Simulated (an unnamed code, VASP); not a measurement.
# BN in two plane-wave programs, part 2 of 2

One calculation is typed for both programs; each brings its own data sets. How far apart do they land? The cell is taken from a series of runs on this material, whose earlier steps may have relaxed, scaled, displaced or heated it; both programs get it as it stands.

VASP 6.6.1 and the unnamed code.

So far: The starting structure; VASP: zone-centre phonons, r2SCAN.

## Step 3: unnamed code: zone-centre phonons, r2SCAN

Level of this step: the unnamed code beside VASP: Kohn-Sham DFT, plane waves, r2SCAN (unnamed code).

The unnamed code runs on its default PAW (the set named soft_2) files.

The same cell, functional and mesh now go to the unnamed code, which takes its cutoff from its data sets.

File input.yaml:

```yaml
crystal:
  lattice:
    - [2.5008985982, 0.0, 0.0]
    - [-1.2504492991, 2.1658417183, 0.0]
    - [0.0, 0.0, 6.8877375782]
  atoms:
    - { symbol: B, position: [0.3333333333, 0.6666666667, 0.25] }
    - { symbol: B, position: [0.6666666667, 0.3333333333, 0.75] }
    - { symbol: "N", position: [0.3333333333, 0.6666666667, 0.75] }
    - { symbol: "N", position: [0.6666666667, 0.3333333333, 0.25] }
kpoints:
  mp_grid: { grid: [12, 12, 4] }
hamiltonian:
  xc: r2scan
scf:
  occupations: { method: fixed }
output:
  eigenvalues: true
phonons:
  method: dfpt
  dielectric: true
  rigid_motions: translations
```

Command:

```
> dft run input.yaml --threads 4 --pin off --max-ram 16384MiB --backend cpu --events-out ev --progress --plain --runs-dir out
```

Numbers of over 12 decimals in the logs are rounded to 6 here.

The log of the run:

```text
Engine: dft, aarch64-unknown-linux-gnu
Pseudopotentials: kind: paw
Pseudopotential: B, paw, valence charge 3, recommended cutoff 500 eV (meta_gga), B.paw
Pseudopotential: N, paw, valence charge 5, recommended cutoff 500 eV (meta_gga), N.paw
Functional definition: r2SCAN
  parameter k0 = 0.174
  parameter k1 = 0.065
  parameter a1 = 4.9479
  exchange = r2scan_x(k0 = k0, k1 = k1, a1 = a1)
  correlation = r2scan_c
Crystal: 4 atoms, lattice volume = 37.308 Å³
Basis set: ecut = 500 eV, 979 PW (Γ), exchange–correlation on 100×100×270 points (125 copies of the dense FFT grid, shifted against one another)
Bands: 12, of which v1, the nominal top of the filled ones, is band 8 counted from 1 (7 counted from 0)
Symmetry: 24 space group operations
k-points: 164 of 576 (irreducible under 2 space group operations, time reversal used)
Non-local potential: B, projectors of the file, l = 0: 2, l = 1: 2, l = 2: 1
Non-local potential: N, projectors of the file, l = 0: 2, l = 1: 2, l = 2: 1
PAW form: soft (Blöchl's): semilocal exchange-correlation on the pseudo side does not see the compensation charge
PAW frozen core: B, regenerated for the run's functional (the file was generated under x = pbe(κ = 0.804, μ = 0.219515), c = pbe(β = 0.066725))
PAW frozen core: N, regenerated for the run's functional (the file was generated under x = pbe(κ = 0.804, μ = 0.219515), c = pbe(β = 0.066725))
PAW one-centre angular grid: B, 302 points (default); XC on 160 Gauss nodes
PAW one-centre angular grid: N, 302 points (default); XC on 160 Gauss nodes
Initial density: superposition of atomic densities (neutral atoms: chi_scale 0, normalization atom), corrected by the library's trained network
Initial wavefunctions: pseudopotential atomic-orbital guess
Functional: x = r2scan, c = r2scan; τ floored in thin density (d = 2e-4 eV/Å³)
SCF iter   1: F=—  HF=-1088.118421 eV  |F-HF|=—  |Δ(HF+E_count)|=         —  Δρ=8.41e-3  dr2=1.91e-2  dr2_τ=6.92e-1  ethr=1.77e-3  ⟨swp⟩=5.4  Hψ=10765  notcnv=0  defer=307
preconditioner: auto → none  [insulator: Δε(μ)=4.912 eV  Ē_g=16.792 eV  n_scr=4 (ndim 8)  ℏωp=24.3 eV  f_vac=0.037  ε∞_Penn≈3.1]
SCF iter   2: F=—  HF=-1088.249511 eV  |F-HF|=—  |Δ(HF+E_count)|=   1.31e-1  Δρ=5.04e-3  dr2=4.17e-3  dr2_τ=2.92e-4  ethr=1.19e-4  ⟨swp⟩=2.1  Hψ=4944  notcnv=0  defer=326
SCF iter   3: F=—  HF=-1088.249272 eV  |F-HF|=—  |Δ(HF+E_count)|=   2.39e-4  Δρ=8.70e-4  dr2=2.19e-4  dr2_τ=1.07e-4  ethr=2.61e-5  ⟨swp⟩=3.0  Hψ=3616  notcnv=0  defer=328
SCF iter   4: F=—  HF=-1088.249246 eV  |F-HF|=—  |Δ(HF+E_count)|=   2.55e-5  Δρ=2.91e-4  dr2=2.30e-5  dr2_τ=1.96e-6  ethr=1.37e-6  ⟨swp⟩=2.0  Hψ=3334  notcnv=0  defer=327
SCF iter   5: F=—  HF=-1088.249240 eV  |F-HF|=—  |Δ(HF+E_count)|=   6.74e-6  Δρ=1.05e-4  dr2=2.42e-6  dr2_τ=2.52e-7  ethr=1.44e-7  ⟨swp⟩=2.0  Hψ=3177  notcnv=0  defer=129
SCF iter   6: F=—  HF=-1088.249243 eV  |F-HF|=—  |Δ(HF+E_count)|=   3.24e-6  Δρ=4.21e-5  dr2=4.43e-7  dr2_τ=9.67e-9  ethr=1.51e-8  ⟨swp⟩=2.0  Hψ=2985  notcnv=0  defer=40
SCF iter   7: F=—  HF=-1088.249242 eV  |F-HF|=—  |Δ(HF+E_count)|=   1.36e-6  Δρ=5.44e-6  dr2=5.57e-9  dr2_τ=4.06e-10  ethr=2.77e-9  ⟨swp⟩=2.8  Hψ=3511  notcnv=0  defer=23
SCF iter   8: F=—  HF=-1088.249242 eV  |F-HF|=—  |Δ(HF+E_count)|=   1.36e-9  Δρ=1.28e-6  dr2=3.58e-10  dr2_τ=8.88e-12  ethr=3.48e-11  ⟨swp⟩=2.1  Hψ=3257  notcnv=0  defer=23
SCF iter   9: F=-1088.249242 eV  HF=-1088.249242 eV  |F-HF|=0.00e0  |Δ(HF+E_count)|=  5.43e-11  Δρ=5.45e-8  dr2=5.26e-13  dr2_τ=3.01e-14  ethr=1.00e-12  ⟨swp⟩=7.4  Hψ=11601  notcnv=0
SCF 1 converged in 9 iterations: F = -1088.249242 eV  dr2 = 5.26e-13
  greatest PAW one-centre occupation: 0.805 electrons in one spin orbital (limit 2), on the N atom at site 3 (counted from 0), in its partial waves of l = 0
DFPT response loops at Γ: preconditioner auto → Resta (q_TF=auto, 2.369 Å⁻¹)  ε∞=3.5 (no band partly filled); β = 1.00, the filter's whole step (`scf.mixing.beta` (0.50) is not read by the response loops at its default; to damp them type it under 1.00, their step now; it binds the ground state too); Broyden in place of MSR1
SCF converged after 9 iterations
Free energy (F): -1088.249242 eV
Harris-Foulkes:  -1088.249242 eV  (|F-HF|=0.00e0)
Internal energy: -1088.249242 eV  (E = F + TS)
E sigma→0 (E₀):  -1088.249242 eV
Fermi energy:    4.118563 eV
--- Per-component energies (eV) ---
  E_band       = -53.670291
  E_kinetic    = 367.300577
  E_local      = -730.534865  (includes V_loc(G=0)·N_el)
  E_nonlocal   = 114.140504
  E_hartree    = 240.214549
  E_xc         = -181.999899
  E_vxc        = -252.427474  (∫ρ·V_xc dr)
  E_paw        = -419.680583  (= ΣΔE_a)
  E_vpaw       = -47.053284  (= ΣTr[D̂ρ^β])
  E_aug_tail   = 0.000040  (compensation charges beyond the density's cutoff)
  E_vtau       = 14.475117  (kinetic-family band-sum trace: ∫τ·v_τ [+ j·A + Jᵃ·Aᵃ] dr)
  E_ewald      = -477.593551
  E_core_change = -0.096013  (= ΣΔE_core)
  E_smearing   = -0.000000  (= −TS)
  E_closure    = -0.000000  (closes the sum)
  Σ components = -1088.249242   (vs F -1088.249242, Δ=0.00e0)
--- Band table (eV; the first three rows and the last of 164) ---
  k-point 0: bands = [... 4 lower, 2.7719, 2.7719, 2.7984, 2.7984, 9.5009, 14.6933, 16.5364, 16.5364]
  k-point 1: bands = [... 4 lower, 2.7758, 2.7758, 2.7945, 2.7945, 10.1590, 13.6608, 16.5504, 16.5504]
  k-point 2: bands = [... 4 lower, 2.7852, 2.7852, 2.7852, 2.7852, 11.7842, 11.7842, 16.5847, 16.5847]
  k-point 163: bands = [... 4 lower, -1.9660, -1.9660, 2.9818, 2.9818, 10.4801, 10.4801, 16.6699, 16.6699]
--- Phonons (Γ-DFPT): 4 representative perturbations + reference, on 164 of 576 k-points (Σ response iterations 23) ---
  k mesh reduced under 2 symmetry operations, with k and −k counted as one. Each operation leaves every solved perturbation unchanged. A smaller set is not considered because the functional reads the kinetic-energy density
  ASR residual: 9.912e-4 → 0.000e0 eV/Å²; symmetrization residual: 1.139e-6 eV/Å²
  ASR residual per site (eV/Å²): 7.84e-4 7.84e-4 9.91e-4 9.91e-4
  Γ frequencies (cm⁻¹): 0.00 0.00 0.00 40.00 40.00 92.93 774.87 824.30 1369.19 1369.19 1369.27 1369.27
  ε∞ (high-frequency dielectric tensor):
        4.297295     0.000000     0.000000
        0.000000     4.297295     0.000000
        0.000000     0.000000     2.500473
  ε⁰ (static dielectric tensor: ions relaxed, cell fixed):
        6.000300    -0.000000     0.000000
       -0.000000     6.000300    -0.000000
        0.000000    -0.000000     2.869207
  ε⁰ − ε∞ (ionic part):
        1.703005    -0.000000     0.000000
       -0.000000     1.703005    -0.000000
        0.000000    -0.000000     0.368734
  softest optical mode at Γ: 40.00 cm⁻¹; the repairs (sum rule, projections) moved no ω² at Γ by more than (4.48 cm⁻¹)²
  Born effective charges Z* (e; rows j = field, columns β = displacement):
    site 0:
         2.71741   -0.00000    0.00000
         0.00000    2.71741    0.00000
         0.00000    0.00000    0.71560
    site 1:
         2.71741   -0.00000    0.00000
         0.00000    2.71741    0.00000
         0.00000    0.00000    0.71560
    site 2:
        -2.71741    0.00000   -0.00000
        -0.00000   -2.71741   -0.00000
         0.00000   -0.00000   -0.71560
    site 3:
        -2.71741    0.00000   -0.00000
        -0.00000   -2.71741   -0.00000
         0.00000   -0.00000   -0.71560
  Z* charge neutrality: 1.716e-4 e pre-enforcement
  k-mesh period / interband length: 30.0 Å / 1.29 Å = 23.23 at k = (0.0000, -0.5000, 0.2500), direct gap 5.614 eV — 14 or more, which is no proof of convergence
  optical modes at Γ without the LO–TO term, one row a degenerate level:
      ω (cm⁻¹)  modes    IR ((D/Å)²/amu)
         40.00      2             0.0000
         92.93      1             0.0000
        774.87      1             3.8726
[...]
optical modes at Γ + LO–TO along q̂ = [1.0000, 0.0000, 0.0000]:
      ω (cm⁻¹)  modes    IR ((D/Å)²/amu)
[...]
optical modes at Γ + LO–TO along q̂ = [0.0000, 1.0000, 0.0000]:
      ω (cm⁻¹)  modes    IR ((D/Å)²/amu)
[...]
1369.27      2             0.0000
       1617.90      1            55.8446
  optical modes at Γ + LO–TO along q̂ = [0.0000, 0.0000, 1.0000]:
      ω (cm⁻¹)  modes    IR ((D/Å)²/amu)
         40.00      2             0.0000
         92.93      1             0.0000
        824.30      1             0.0000
        830.03      1             3.8726
       1369.19      2           111.6891
       1369.27      2             0.0000
```

The job ended after 38 s (4 threads of Arm Neoverse V1, shared host; peak memory 1.1 GiB).

Reading the cycles: dr2 is the Hartree energy of the density residual (eV), the measure of convergence; HF is the Harris–Foulkes estimate of the energy, which meets the free energy F at convergence.

## Step 4: Comparison

Known differences besides the potentials themselves: VASP keeps PBE cores, the unnamed code makes them for the functional; fixed occupations in the unnamed code, narrow Gaussian smearing in VASP; the cutoff is 500 eV in the unnamed code and 660 eV in VASP; VASP uses finite displacements, the unnamed code perturbation theory. Total energies have different zeros and are not compared.

Compared:

```
                  quantity  unnamed   VASP  difference
optical mode 1 to 2 (cm⁻¹)    40.0    40.6        -0.6
     optical mode 3 (cm⁻¹)    92.9    93.5     -0.61 %
     optical mode 4 (cm⁻¹)   774.9   774.4     +0.06 %
     optical mode 5 (cm⁻¹)   824.3   825.1     -0.10 %
optical mode 6 to 9 (cm⁻¹)  1369.2  1365.4     +0.28 %
```

Modes are paired by rising frequency, not by their patterns, so a pair may set unlike modes beside each other; they are those without the splitting of longitudinal modes.

## Step 5: What came out

* r.m.s. difference of the optical zone-centre modes, each program's sorted by frequency (zone-centre phonons, r2SCAN): 2.5 cm⁻¹
* difference in optical mode 3 (zone-centre phonons, r2SCAN): -0.6 %

What this shows: The r.m.s. difference of the optical zone-centre modes, each program's sorted by frequency is 2.5 cm⁻¹ (zone-centre phonons, r2SCAN). Among the rows given in per cent, the largest difference of the zone-centre phonons, r2SCAN pair is in optical mode 3, -0.6 %. 5 further pairs of this series are not shown here. How closely two codes agree says nothing of how well the functional describes the real material.

[Lines on the potential files, build, host, timing and source positions are cut from VASP's logs without a mark.]

[Logs are printed without paths, hosts, clocks, repeated set-up lines and the standing remarks that a program may print on its own settings, such as how far it seeks lower states.]

[Hosts, paths, dates, database ids (printed as entryN), source tags and the programs' standing remarks are cut or masked in the printed files.]

[VASP runs that did not converge can be left out without a line of their own.]
